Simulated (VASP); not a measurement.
# MoP in VASP: a series of runs

The runs below take MoP through single point, with PBE.

Everything below comes from runs of VASP 6.6.1. Logs are shortened: lines on timing, memory, paths and dates and some standing lists are left out, and cuts for length are marked.

**1. The cell of the first run**

The cell holds a slab with vacuum, 6 atoms: a = 3.195 Å, b = 3.241 Å, c = 31.528 Å, α = 90.00°, β = 90.00°, γ = 90.00°.

**2. Single point, PBE**

File INCAR:

```
SYSTEM = MoP
PREC = Accurate ; ENCUT = 400
EDIFF = 1E-6 ; ISMEAR = 0
SIGMA = 0.1 ; LREAL = .FALSE.
LASPH = .TRUE. ; NELM = 120
ALGO = Normal ; ISIF = 2
LWAVE = .FALSE. ; LCHARG = .FALSE.
LDIPOL = .TRUE. ; IDIPOL = 3
DIPOL = 0.5 0.5 0.347 ; GGA = PE
NBANDS = 38 ; GGA_COMPAT = .FALSE.
NELMDL = -8
```

File KPOINTS:

```
regular mesh
0
G
  11 11 1
  0 0 0
```

File POSCAR:

```
MoP
1.0
    3.1952266600      0.0000000000      0.0000000000
    0.0000000000      3.2410431070      0.0000000000
    0.0000000000      0.0000000000     31.5281858578
Mo P
3 3
Direct
    0.0000000000      0.5000000000      0.2488971308
    0.0000000000      0.0000000000      0.3298318290
    0.0000000000      0.5000000000      0.4195548068
    0.5000000000      0.0000000000      0.2695955268
    0.5000000000      0.5000000000      0.3605762064
    0.5000000000      0.0000000000      0.4557702421
```

Potentials or basis: VASP PAW PBE potentials, release 64 (Mo_sv, P).

The run is started by

```console
$ cat potpaw_PBE.64/Mo_sv/POTCAR potpaw_PBE.64/P/POTCAR > POTCAR
$ mpirun -np 1 vasp_std > vasp.out
```

OUTCAR:

```text
SYSTEM = MoP
   PREC = Accurate
   ENCUT = 400
   EDIFF = 1E-6
   ISMEAR = 0
   LREAL = .FALSE.
   LASPH = .TRUE.
   NELM = 120
   ISIF = 2
   GGA = PE
   NELMDL = -8

 ion  position               nearest neighbor table
   1  0.000  0.500  0.249-   4 2.37   4 2.37   4 2.37   4 2.37   2 3.02   2 3.02
   2  0.000  0.000  0.330-   5 2.47   5 2.47   5 2.47   5 2.47   4 2.48   4 2.48   1 3.02   1 3.02
                             3 3.26   3 3.26
   3  0.000  0.500  0.420-   5 2.45   5 2.45   6 2.55   6 2.55   6 2.55   6 2.55   2 3.26   2 3.26

   4  0.500  0.000  0.270-   1 2.37   1 2.37   1 2.37   1 2.37   2 2.48   2 2.48
   5  0.500  0.500  0.361-   3 2.45   3 2.45   2 2.47   2 2.47   2 2.47   2 2.47
   6  0.500  0.000  0.456-   3 2.55   3 2.55   3 2.55   3 2.55

  LATTYP: Found a simple orthorhombic cell.
 ALAT       =     3.1952266600
 B/A-ratio  =     1.0143390288
 C/A-ratio  =     9.8672767890

  Lattice vectors:

 A1 = (   3.1952266600,   0.0000000000,   0.0000000000)
 A2 = (   0.0000000000,   3.2410431070,   0.0000000000)
 A3 = (   0.0000000000,   0.0000000000,  31.5281858578)

Analysis of symmetry for initial positions (statically):
=====================================================================
 Subroutine PRICEL returns:
 Original cell was already a primitive cell.

 Routine SETGRP: Setting up the symmetry group for a
 simple orthorhombic supercell.

 Subroutine GETGRP returns: Found  4 space group operations
 (whereof  4 operations were pure point group operations)
 out of a pool of  8 trial point group operations.

The static configuration has the point symmetry C_2v.

Analysis of symmetry for dynamics (positions and initial velocities):
=====================================================================
 Subroutine PRICEL returns:
 Original cell was already a primitive cell.

 Routine SETGRP: Setting up the symmetry group for a
 simple orthorhombic supercell.

 Subroutine GETGRP returns: Found  4 space group operations
 (whereof  4 operations were pure point group operations)
 out of a pool of  8 trial point group operations.

The dynamic configuration has the point symmetry C_2v.

 Subroutine INISYM returns: Found  4 space group operations
 (whereof  4 operations are pure point group operations),
 and found     1 'primitive' translations

----------------------------------------------------------------------------------------

                                     Primitive cell

  volume of cell :     326.5017

  direct lattice vectors                    reciprocal lattice vectors
     3.195226660  0.000000000  0.000000000     0.312966843  0.000000000  0.000000000
     0.000000000  3.241043107  0.000000000     0.000000000  0.308542641  0.000000000
     0.000000000  0.000000000 31.528185858     0.000000000  0.000000000  0.031717651

  length of vectors
     3.195226660  3.241043107 31.528185858     0.312966843  0.308542641  0.031717651

  position of ions in fractional coordinates (direct lattice)
     0.000000000  0.500000000  0.248897131
     0.000000000  0.000000000  0.329831829
     0.000000000  0.500000000  0.419554807
     0.500000000  0.000000000  0.269595527
     0.500000000  0.500000000  0.360576206
     0.500000000  0.000000000  0.455770242

  ion indices of the primitive-cell ions
   primitive index   ion index
                 1           1
                 2           2
                 3           3
                 4           4
                 5           5
                 6           6

----------------------------------------------------------------------------------------

 KPOINTS: regular mesh

Automatic generation of k-mesh.
 Grid dimensions read from file:
 generate k-points for:   11   11    1

 Generating k-lattice:

  Cartesian coordinates                     Fractional coordinates (reciprocal lattice)
     0.028451531  0.000000000  0.000000000     0.090909091  0.000000000  0.000000000
     0.000000000  0.028049331  0.000000000     0.000000000  0.090909091  0.000000000
     0.000000000  0.000000000  0.031717651     0.000000000  0.000000000  1.000000000

  Length of vectors
     0.028451531  0.028049331  0.031717651

  Shift w.r.t. Gamma in fractional coordinates (k-lattice)
     0.000000000  0.000000000  0.000000000

 Subroutine IBZKPT returns following result:
 ===========================================

 Found     36 irreducible k-points:

 Following reciprocal coordinates:
            Coordinates               Weight
  0.000000  0.000000  0.000000      1.000000
  0.090909  0.000000  0.000000      2.000000
  0.181818  0.000000  0.000000      2.000000
  0.272727  0.000000  0.000000      2.000000
  0.363636  0.000000  0.000000      2.000000
  0.454545  0.000000  0.000000      2.000000
[... 16 lines left out ...]
  0.363636  0.272727  0.000000      4.000000
  0.454545  0.272727  0.000000      4.000000
 [... further k-points ...]
   k-points           NKPTS =     36   k-points in BZ     NKDIM =     36   number of bands    NBANDS=     38
   number of dos      NEDOS =    301   number of ions     NIONS =      6
   total plane-waves  NPLWV = 120960
   dimension x,y,z NGX =    24 NGY =   24 NGZ =  210
   dimension x,y,z NGXF=    48 NGYF=   48 NGZF=  420
   ions per type =               3   3
   NGX,Y,Z   is equivalent  to a cutoff of  12.49, 12.31, 11.07 a.u.
   NGXF,Y,Z  is equivalent  to a cutoff of  24.97, 24.62, 22.15 a.u.
 SYSTEM =  MoP
   PREC   = accura    normal or accurate (medium, high low for compatibility)
   ISTART =      0    job   : 0-new  1-cont  2-samecut
   ICHARG =      2    charge: 1-file 2-atom 10-const
   ISPIN  =      1    spin polarized calculation?
   LNONCOLLINEAR =      F non collinear calculations
   LSORBIT =      F    spin-orbit coupling
   LASPH  =      T    aspherical Exc in radial PAW
   ENCUT  =  400.0 eV  29.40 Ry    5.42 a.u.   5.21  5.29 51.41*2*pi/ulx,y,z
   NELM   =    120;   NELMIN=  2; NELMDL= -8     # of ELM steps
   EDIFF  = 0.1E-05   stopping-criterion for ELM
   LREAL  =      F    real-space projection
   EDIFFG = 0.1E-04   stopping-criterion for IOM
   NSW    =      0    number of steps for IOM
   IBRION =     -1    ionic relax: 0-MD 1-quasi-New 2-CG
   NFREE  =      0    steps in history (QN), initial steepest desc. (CG)
   ISIF   =      2    stress and relaxation
   ISYM   =      2    0-nonsym 1-usesym 2-fastsym
   POTIM  = 0.5000    time-step for ionic-motion
   TEBEG  =    0.0;   TEEND  =   0.0 temperature during run
   PSTRESS=    0.0 pullay stress
   NELECT =      57.0000    total number of electrons
   NUPDOWN=      -1.0000    fix difference up-down
   EMIN   =  10.00;   EMAX   =-10.00  energy-range for DOS
   EFERMI =   0.00;   METHOD = LEGACY
   ISMEAR =     0;   SIGMA  =   0.10  broadening in eV -4-tet -1-fermi 0-gaus
   EFERMI_NEDOS =   21; number of points for ismear=-14 and -15
   IALGO  =     38    algorithm
   IMIX   =      4    mixing-type and parameters
     AMIX     =   0.40;   BMIX     =  1.00
     AMIX_MAG =   1.60;   BMIX_MAG =  1.00
  volume/ion in A,a.u.               =      54.42       367.22
  Fermi-wavevector in a.u.,A,eV,Ry     =   0.914965  1.729034 11.390274  0.837162
  Thomas-Fermi vector in A             =   2.039653
   LORBIT       =      0    0 simple, 1 ext, 2 COOP (PROOUT), +10 PAW based schemes
   GGA     = PE    functional components
   LHFCALC =     F    Hartree Fock is set to
   AEXX    =    0.0000 exact exchange contribution
   IVDW    =     0    specifies the selected vdW correction
   LEPSILON=     F    determine dielectric tensor
   LRPA    =     F    only Hartree local field effects (RPA)
 non-spin polarized calculation
 Gauss-broadening in eV      SIGMA  =   0.10
  energy-cutoff  :      400.00
  volume of cell :      326.50
 maximum number of plane-waves:      5987
 NGX is ok and might be reduce to    24
   NGX = 11   NGY = 11   NGZ =103

 dipolmoment           0.000000      0.000000     -0.139644 electrons x Angstroem

 number of electron      56.9999997 magnetization

 dipolmoment           0.000000      0.000000      0.059707 electrons x Angstroem

 Free energy of the ion-electron system (eV)
  ---------------------------------------------------
  ext. energy  EPLUGINS =         0.00000000
  ---------------------------------------------------
  free energy    TOTEN  =       -50.21182303 eV

  energy without entropy =      -50.18356982  energy(sigma->0) =      -50.19769642

 E-fermi :  -0.4411     XC(G=0):  -3.9701

 val. band max:       -0.4454909825   @ k =   0.0000   0.1818   0.0000
 cond. band min:      -0.4286981347   @ k =   0.0909   0.2727   0.0000
 fundamental gap:      0.0167928479
 Fermi energy:        -0.4411328051

 k-point     1 :       0.0000    0.0000    0.0000
  band No.  band energies     occupation
      1     -61.5861      2.00000
      2     -61.5194      2.00000
      3     -61.1173      2.00000
      4     -35.7897      2.00000
      5     -35.6459      2.00000
      6     -35.6407      2.00000
[... 30 lines left out ...]
     37       2.6489      0.00000
     38       3.4334      0.00000

 k-point     2 :       0.0909    0.0000    0.0000
  band No.  band energies     occupation
      1     -61.5846      2.00000
      2     -61.5180      2.00000
      3     -61.1157      2.00000
      4     -35.7865      2.00000
      5     -35.6675      2.00000
      6     -35.6386      2.00000
[... 30 lines left out ...]
     37       2.7644      0.00000
     38       3.4377      0.00000

 k-point     3 :       0.1818    0.0000    0.0000
  band No.  band energies     occupation
      1     -61.5806      2.00000
      2     -61.5142      2.00000
      3     -61.1116      2.00000
      4     -35.7780      2.00000
      5     -35.7252      2.00000
      6     -35.6386      2.00000
[... 30 lines left out ...]
     37       3.4309      0.00000
     38       3.6779      0.00000

 k-point     4 :       0.2727    0.0000    0.0000
  band No.  band energies     occupation
      1     -61.5754      2.00000
      2     -61.5091      2.00000
      3     -61.1063      2.00000
      4     -35.8003      2.00000
      5     -35.7666      2.00000
      6     -35.7084      2.00000
[... 30 lines left out ...]
     37       3.8659      0.00000
     38       4.0124      0.00000
[... 703 lines left out ...]
      4     -35.7827      2.00000
      5     -35.7678      2.00000
      6     -35.7304      2.00000
[... 30 lines left out ...]
     37       3.4203      0.00000
     38       3.5618      0.00000

 k-point    23 :       0.3636    0.2727    0.0000
  band No.  band energies     occupation
      1     -61.5614      2.00000
      2     -61.4970      2.00000
      3     -61.0927      2.00000
      4     -35.8471      2.00000
      5     -35.7602      2.00000
      6     -35.7565      2.00000
[... 30 lines left out ...]
     37       3.6503      0.00000
     38       3.7035      0.00000

 k-point    24 :       0.4545    0.2727    0.0000
  band No.  band energies     occupation
      1     -61.5585      2.00000
      2     -61.4943      2.00000
      3     -61.0898      2.00000
      4     -35.8857      2.00000
      5     -35.7941      2.00000
      6     -35.7534      2.00000
[... 30 lines left out ...]
     37       3.5800      0.00000
     38       4.4183      0.00000

 [... further k-points ...]

------------------------ aborting loop because EDIFF is reached ----------------------------------------

 vacuum level on the upper side and lower side of the slab       (xc-potential included)         0.502        -0.522

  FORCE on cell =-STRESS in cart. coord.  units (eV):
  Direction    XX          YY          ZZ          XY          YZ          ZX
  --------------------------------------------------------------------------------------
  -------------------------------------------------------------------------------------
  Total       -1.8196680     -2.6933315     -1.6902293      0.0000000      0.0000000      0.0000000
  in kB       -8.9292970    -13.2164533     -8.2941281      0.0000000      0.0000000      0.0000000
  external PRESSURE =     -10.1466261 kB  Pullay stress =       0.0000000 kB

 VOLUME and BASIS-vectors are now :
 -----------------------------------------------------------------------------
  energy-cutoff  :      400.00
  volume of cell :      326.50
      direct lattice vectors                 reciprocal lattice vectors
     3.195226660  0.000000000  0.000000000     0.312966843  0.000000000  0.000000000
     0.000000000  3.241043107  0.000000000     0.000000000  0.308542641  0.000000000
     0.000000000  0.000000000 31.528185858     0.000000000  0.000000000  0.031717651

 POSITION                                       TOTAL-FORCE (eV/Angst)
 -----------------------------------------------------------------------------------
      0.00000      1.62052      7.84727         0.000000      0.000000     -0.127215
      0.00000      0.00000     10.39900         0.000000      0.000000      0.143919
      0.00000      1.62052     13.22780         0.000000      0.000000      0.433635
      1.59761      0.00000      8.49986         0.000000      0.000000      0.042077
      1.59761      1.62052     11.36831         0.000000      0.000000      0.297608
      1.59761      0.00000     14.36961         0.000000      0.000000     -0.790025
 -----------------------------------------------------------------------------------
    total drift:                               -0.000000      0.000000     -0.000306

  FREE ENERGIE OF THE ION-ELECTRON SYSTEM (eV)
  ---------------------------------------------------
  free  energy   TOTEN  =       -50.2118230269 eV

  energy  without entropy=      -50.1835698164  energy(sigma->0) =      -50.19769642

 vacuum level on the upper side and lower side of the slab         4.873         3.828
```

Run time: 17 min. Hardware: 1 thread of Intel Xeon 8259CL, shared host; peak memory 0.46 GiB.

Results:

```yaml
Free_energy: -50.2118 eV
Largest_force: 0.790 eV/Å
Band_gap_on_the_k_mesh: zero (an odd number of electrons rules out a gap without spin polarisation)
```

Forces on the atoms (eV/Å):
```
Mo   0.000  0.000 -0.127
Mo   0.000  0.000  0.144
Mo   0.000  0.000  0.434
P    0.000  0.000  0.042
P    0.000  0.000  0.298
P    0.000  0.000 -0.790
```

Caveat: an odd number of electrons without spin polarisation forces a metal; a magnetic or distorted state may lie lower.

[end of part 1 of 2]
